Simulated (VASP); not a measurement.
# BaSbPt (P-6m2) in VASP: further runs

BaSbPt is run at these levels: PBEsol; tasks: single point.

Program: VASP 6.6.1. These are calculated values, not measurements. Logs are shortened: lines on timing, memory, paths and dates and some standing lists are left out, and cuts for length are marked.

## 1. The cell of the first run

Symmetry: P-6m2, No. 187, hexagonal system. Conventional cell: a = 4.476 Å, b = 4.476 Å, c = 4.869 Å, α = 90.00°, β = 90.00°, γ = 120.00°. Ba (site symmetry -6m2) has 6 Sb at 3.55 Å and 6 Pt at 3.55 Å and 8 Ba at 4.48 to 4.87 Å within 4.9 Å. Sb (site symmetry -6m2) has 3 Pt at 2.58 Å within 3.4 Å. Within 3.4 Å of Pt (site symmetry -6m2) lie 3 Sb at 2.58 Å.

## 2. Single point, PBEsol (biaxial strain in the a-b plane: -1.5 %)

File INCAR:

```
SYSTEM = BaSbPt
ALGO     = Normal         ! electronic algorithm
EDIFF    = 1E-6           ! SCF threshold, eV
ENCUT    = 520            ! plane-wave cutoff, eV
GGA      = PS             ! functional
ISIF     = 2              ! what is computed and relaxed
ISMEAR   = 0              ! smearing method
LASPH    = .True.         ! aspherical terms in the spheres
LCHARG   = .True.         ! write CHGCAR
LELF     = .True.         ! ELF
LREAL    = .False.        ! projectors in reciprocal space
LVHAR    = .True.       
LWAVE    = .False.        ! write WAVECAR
NBANDS   = 20             ! bands
NELM     = 100            ! most SCF steps
PREC     = Accurate       ! precision mode
SIGMA    = 0.1            ! smearing width, eV
```

File KPOINTS:

```
k-points
0
Gamma
  12 12 10
  0 0 0
```

File POSCAR:

```
BaSbPt
1.0
    4.4762461370      0.0000000000      0.0000000000
   -2.2381230685      3.8765428683      0.0000000000
    0.0000000000      0.0000000000      4.8693898099
Ba Sb Pt
1 1 1
Direct
    0.0000000000      0.0000000000      0.0000000000
    0.6666666667      0.3333333333      0.5000000000
    0.3333333333      0.6666666667      0.5000000000
```

Potentials or basis: VASP PAW PBE potentials, release 64 (Ba_sv, Sb, Pt).

Launch:

```console
$ cat potpaw_PBE.64/Ba_sv/POTCAR potpaw_PBE.64/Sb/POTCAR potpaw_PBE.64/Pt/POTCAR > POTCAR
$ mpirun -np 1 vasp_std > vasp.out
```

OUTCAR:

```text
SYSTEM = BaSbPt
   EDIFF = 1E-6
   ENCUT = 520
   GGA = PS
   ISIF = 2
   ISMEAR = 0
   LASPH = .True.
   LREAL = .False.
   NELM = 100
   PREC = Accurate

 ion  position               nearest neighbor table
   1  0.000  0.000  0.000-   2 3.55   3 3.55   2 3.55   3 3.55   2 3.55   2 3.55   3 3.55   3 3.55
                             2 3.55   2 3.55   3 3.55   3 3.55
   2  0.667  0.333  0.500-   3 2.58   3 2.58   3 2.58   1 3.55   1 3.55   1 3.55   1 3.55   1 3.55
                             1 3.55
   3  0.333  0.667  0.500-   2 2.58   2 2.58   2 2.58   1 3.55   1 3.55   1 3.55   1 3.55   1 3.55
                             1 3.55

  LATTYP: Found a hexagonal cell.
 ALAT       =     4.4762461370
 C/A-ratio  =     1.0878288773

  Lattice vectors:

 A1 = (   4.4762461370,   0.0000000000,   0.0000000000)
 A2 = (  -2.2381230685,   3.8765428683,   0.0000000000)
 A3 = (   0.0000000000,   0.0000000000,   4.8693898099)

Analysis of symmetry for initial positions (statically):
=====================================================================
 Subroutine PRICEL returns:
 Original cell was already a primitive cell.

 Routine SETGRP: Setting up the symmetry group for a
 hexagonal supercell.

 Subroutine GETGRP returns: Found 12 space group operations
 (whereof 12 operations were pure point group operations)
 out of a pool of 24 trial point group operations.

The static configuration has the point symmetry D_3h.

Analysis of symmetry for dynamics (positions and initial velocities):
=====================================================================
 Subroutine PRICEL returns:
 Original cell was already a primitive cell.

 Routine SETGRP: Setting up the symmetry group for a
 hexagonal supercell.

 Subroutine GETGRP returns: Found 12 space group operations
 (whereof 12 operations were pure point group operations)
 out of a pool of 24 trial point group operations.

The dynamic configuration has the point symmetry D_3h.

 Subroutine INISYM returns: Found 12 space group operations
 (whereof 12 operations are pure point group operations),
 and found     1 'primitive' translations

----------------------------------------------------------------------------------------

                                     Primitive cell

  volume of cell :      84.4954
[... 86 lines left out ...]
   LNONCOLLINEAR =      F non collinear calculations
   LSORBIT =      F    spin-orbit coupling
   LASPH  =      T    aspherical Exc in radial PAW
   ENCUT  =  520.0 eV  38.22 Ry    6.18 a.u.   8.32  8.32  9.05*2*pi/ulx,y,z
   NELM   =    100;   NELMIN=  2; NELMDL= -5     # of ELM steps
   EDIFF  = 0.1E-05   stopping-criterion for ELM
   LREAL  =      F    real-space projection
   EDIFFG = 0.1E-04   stopping-criterion for IOM
   NSW    =      0    number of steps for IOM
   IBRION =     -1    ionic relax: 0-MD 1-quasi-New 2-CG
   NFREE  =      0    steps in history (QN), initial steepest desc. (CG)
   ISIF   =      2    stress and relaxation
   ISYM   =      2    0-nonsym 1-usesym 2-fastsym
   POTIM  = 0.5000    time-step for ionic-motion
   TEBEG  =    0.0;   TEEND  =   0.0 temperature during run
   PSTRESS=    0.0 pullay stress
   NELECT =      25.0000    total number of electrons
   NUPDOWN=      -1.0000    fix difference up-down
   EMIN   =  10.00;   EMAX   =-10.00  energy-range for DOS
   EFERMI =   0.00;   METHOD = LEGACY
   ISMEAR =     0;   SIGMA  =   0.10  broadening in eV -4-tet -1-fermi 0-gaus
   EFERMI_NEDOS =   21; number of points for ismear=-14 and -15
   IALGO  =     38    algorithm
   IMIX   =      4    mixing-type and parameters
     AMIX     =   0.40;   BMIX     =  1.00
     AMIX_MAG =   1.60;   BMIX_MAG =  1.00
  volume/ion in A,a.u.               =      28.17       190.07
  Fermi-wavevector in a.u.,A,eV,Ry     =   1.090880  2.061465 16.191206  1.190020
  Thomas-Fermi vector in A             =   2.227114
   LORBIT       =      0    0 simple, 1 ext, 2 COOP (PROOUT), +10 PAW based schemes
   GGA     = PS    functional components
   LHFCALC =     F    Hartree Fock is set to
   AEXX    =    0.0000 exact exchange contribution
   IVDW    =     0    specifies the selected vdW correction
   LEPSILON=     F    determine dielectric tensor
   LRPA    =     F    only Hartree local field effects (RPA)
 non-spin polarized calculation
 Gauss-broadening in eV      SIGMA  =   0.10
  energy-cutoff  :      520.00
  volume of cell :       84.50
 maximum number of plane-waves:      2295
 NGX is ok and might be reduce to    36
   NGX = 17   NGY = 17   NGZ = 19

 number of electron      25.0000000 magnetization

 Free energy of the ion-electron system (eV)
  ---------------------------------------------------
  ext. energy  EPLUGINS =         0.00000000
  ---------------------------------------------------
  free energy    TOTEN  =       -16.37339134 eV

  energy without entropy =      -16.36213970  energy(sigma->0) =      -16.36776552

 E-fermi :   5.4341     XC(G=0): -10.1062

 val. band max:        5.4317800713   @ k =   0.3333   0.1667   0.1000
 cond. band min:       5.4448996157   @ k =   0.1667   0.1667   0.3000
 fundamental gap:      0.0131195445
 Fermi energy:         5.4340723057

 k-point     1 :       0.0000    0.0000    0.0000
  band No.  band energies     occupation
      1     -21.9218      2.00000
      2      -7.1923      2.00000
      3      -7.0411      2.00000
      4      -7.0411      2.00000
      5      -4.8847      2.00000
      6       1.0607      2.00000
[... 541 lines left out ...]
     19      10.7498      0.00000
     20      12.1428      0.00000

 [... further k-points ...]

------------------------ aborting loop because EDIFF is reached ----------------------------------------

  FORCE on cell =-STRESS in cart. coord.  units (eV):
  Direction    XX          YY          ZZ          XY          YZ          ZX
  --------------------------------------------------------------------------------------
  -------------------------------------------------------------------------------------
  Total        1.8009711      1.8009711      0.5963886      0.0000000      0.0000000      0.0000000
  in kB       34.1494918     34.1494918     11.3085477      0.0000000      0.0000000      0.0000000
  external PRESSURE =      26.5358438 kB  Pullay stress =       0.0000000 kB

 VOLUME and BASIS-vectors are now :
 -----------------------------------------------------------------------------
  energy-cutoff  :      520.00
  volume of cell :       84.50
      direct lattice vectors                 reciprocal lattice vectors
     4.476246137  0.000000000  0.000000000     0.223401477  0.128980903  0.000000000
    -2.238123069  3.876542868  0.000000000     0.000000000  0.257961806  0.000000000
     0.000000000  0.000000000  4.869389810     0.000000000  0.000000000  0.205364540

 POSITION                                       TOTAL-FORCE (eV/Angst)
 -----------------------------------------------------------------------------------
      0.00000      0.00000      0.00000         0.000000     -0.000000      0.000000
      2.23812      1.29218      2.43469         0.000000      0.000000      0.000000
     -0.00000      2.58436      2.43469        -0.000000      0.000000      0.000000
 -----------------------------------------------------------------------------------
    total drift:                               -0.000000      0.000000     -0.000000

  FREE ENERGIE OF THE ION-ELECTRON SYSTEM (eV)
  ---------------------------------------------------
  free  energy   TOTEN  =       -16.3733913397 eV

  energy  without entropy=      -16.3621396974  energy(sigma->0) =      -16.36776552
```

OSZICAR:

```text
N       E                     dE             d eps       ncg     rms          rms(c)
DAV:   1     0.138753570919E+03    0.13875E+03   -0.10538E+04  4560   0.108E+03
DAV:   2    -0.840601829557E+01   -0.14716E+03   -0.14179E+03  5472   0.211E+02
DAV:   3    -0.165914870115E+02   -0.81855E+01   -0.80974E+01  5900   0.508E+01
DAV:   4    -0.167801601686E+02   -0.18867E+00   -0.18837E+00  5908   0.731E+00
DAV:   5    -0.167854658445E+02   -0.53057E-02   -0.53054E-02  6168   0.993E-01    0.845E+00
DAV:   6    -0.164740229079E+02    0.31144E+00   -0.26822E+00  5112   0.958E+00    0.344E+00
DAV:   7    -0.163928953214E+02    0.81128E-01   -0.34989E-01  5060   0.403E+00    0.267E+00
DAV:   8    -0.163746342209E+02    0.18261E-01   -0.41237E-02  5604   0.127E+00    0.253E-01
DAV:   9    -0.163732667017E+02    0.13675E-02   -0.79113E-03  5080   0.562E-01    0.900E-02
DAV:  10    -0.163733748564E+02   -0.10815E-03   -0.52692E-04  5416   0.137E-01    0.337E-02
DAV:  11    -0.163733923457E+02   -0.17489E-04   -0.19248E-05  5456   0.282E-02    0.141E-02
DAV:  12    -0.163733913346E+02    0.10112E-05   -0.77197E-06  5336   0.185E-02    0.255E-03
DAV:  13    -0.163733913397E+02   -0.51114E-08   -0.46775E-07  2756   0.470E-03
   1 F= -.16373391E+02 E0= -.16367766E+02  d E =-.112516E-01
```

It took 97 s on 1 thread of Intel Xeon Platinum 8488C (Sapphire Rapids), shared host; peak memory 0.37 GiB.

Results:

* Free energy: -16.3734 eV
* Pressure: 2.7 GPa
* Band gap on the k mesh: zero (an odd number of electrons rules out a gap without spin polarisation)

Caveat: the cell differs from its parent crystal (biaxial strain in the a-b plane: -1.5 %); the PAW data sets were made with another functional, which shifts forces and pressure a little; spin-orbit coupling is left out, which moves the levels of the heavy elements.

## 3. Single point, PBEsol (biaxial strain in the a-b plane: +1.5 %, then relaxed in part)

File INCAR:

```
SYSTEM = BaSbPt
PREC = Accurate
ENCUT = 520
EDIFF = 1E-7
ISMEAR = 0
SIGMA = 0.1
LREAL = .False.
LASPH = .True.
NELM = 100
ALGO = Normal
ISIF = 2
LWAVE = .False.
LCHARG = .False.
GGA = PS
NBANDS = 20
```

File KPOINTS:

```
regular mesh
0
Gamma
  12 12 10
  0 0 0
```

File POSCAR:

```
BaSbPt
1.0
    4.6125785067      0.0000000000      0.0000000000
   -2.3062892533      3.9946101637      0.0000000000
    0.0000000000      0.0000000000      4.7461420636
Ba Sb Pt
1 1 1
Direct
    0.0000000000      0.0000000000      0.0000000000
    0.6666666667      0.3333333333      0.5000000000
    0.3333333333      0.6666666667      0.5000000000
```

Potentials or basis: VASP PAW PBE potentials, release 64 (Ba_sv, Sb, Pt).

Launch:

```console
$ cat potpaw_PBE.64/Ba_sv/POTCAR potpaw_PBE.64/Sb/POTCAR potpaw_PBE.64/Pt/POTCAR > POTCAR
$ mpirun -np 1 vasp_std > vasp.out
```

Wall time 2 min (1 thread of Intel Xeon Platinum 8488C (Sapphire Rapids), shared host); peak memory 0.38 GiB.

The run converged. Its results:

| Quantity | Value |
| --- | --- |
| Free energy | -16.3790 eV |
| Pressure | -1.2 GPa |
| Band gap on the k mesh | zero (an odd number of electrons rules out a gap without spin polarisation) |

Stress tensor (GPa, compression positive):
```
-2.08  0.00  0.00
 0.00 -2.08  0.00
 0.00  0.00  0.60
```

Levels at points of the mesh, in eV from the Fermi level:
| k point | band 9 | band 10 | band 11 | band 12 | band 13 | band 14 | band 15 | band 16 |
| --- | --- | --- | --- | --- | --- | --- | --- | --- |
| (0.00, 0.00, 0.00) | -2.28 | -2.28 | -0.53 | 0.77 | 0.96 | 0.96 | 2.16 | 4.36 |
| (0.50, 0.00, 0.00) | -2.53 | -2.41 | -2.35 | -0.34 | 0.07 | 1.47 | 3.69 | 4.14 |
| (0.00, 0.00, 0.50) | -2.39 | -2.39 | -1.80 | 1.97 | 2.06 | 2.06 | 3.17 | 3.17 |
| (0.50, 0.00, 0.50) | -2.27 | -2.23 | -1.86 | -1.24 | -0.39 | 0.91 | 3.72 | 5.35 |

Caveat: the cell differs from its parent crystal (biaxial strain in the a-b plane: +1.5 %, then relaxed in part); the PAW data sets were made with another functional, which shifts forces and pressure a little; spin-orbit coupling is left out, which moves the levels of the heavy elements.

The gap in the log of VASP goes by the Fermi energy; the results here count the filled bands.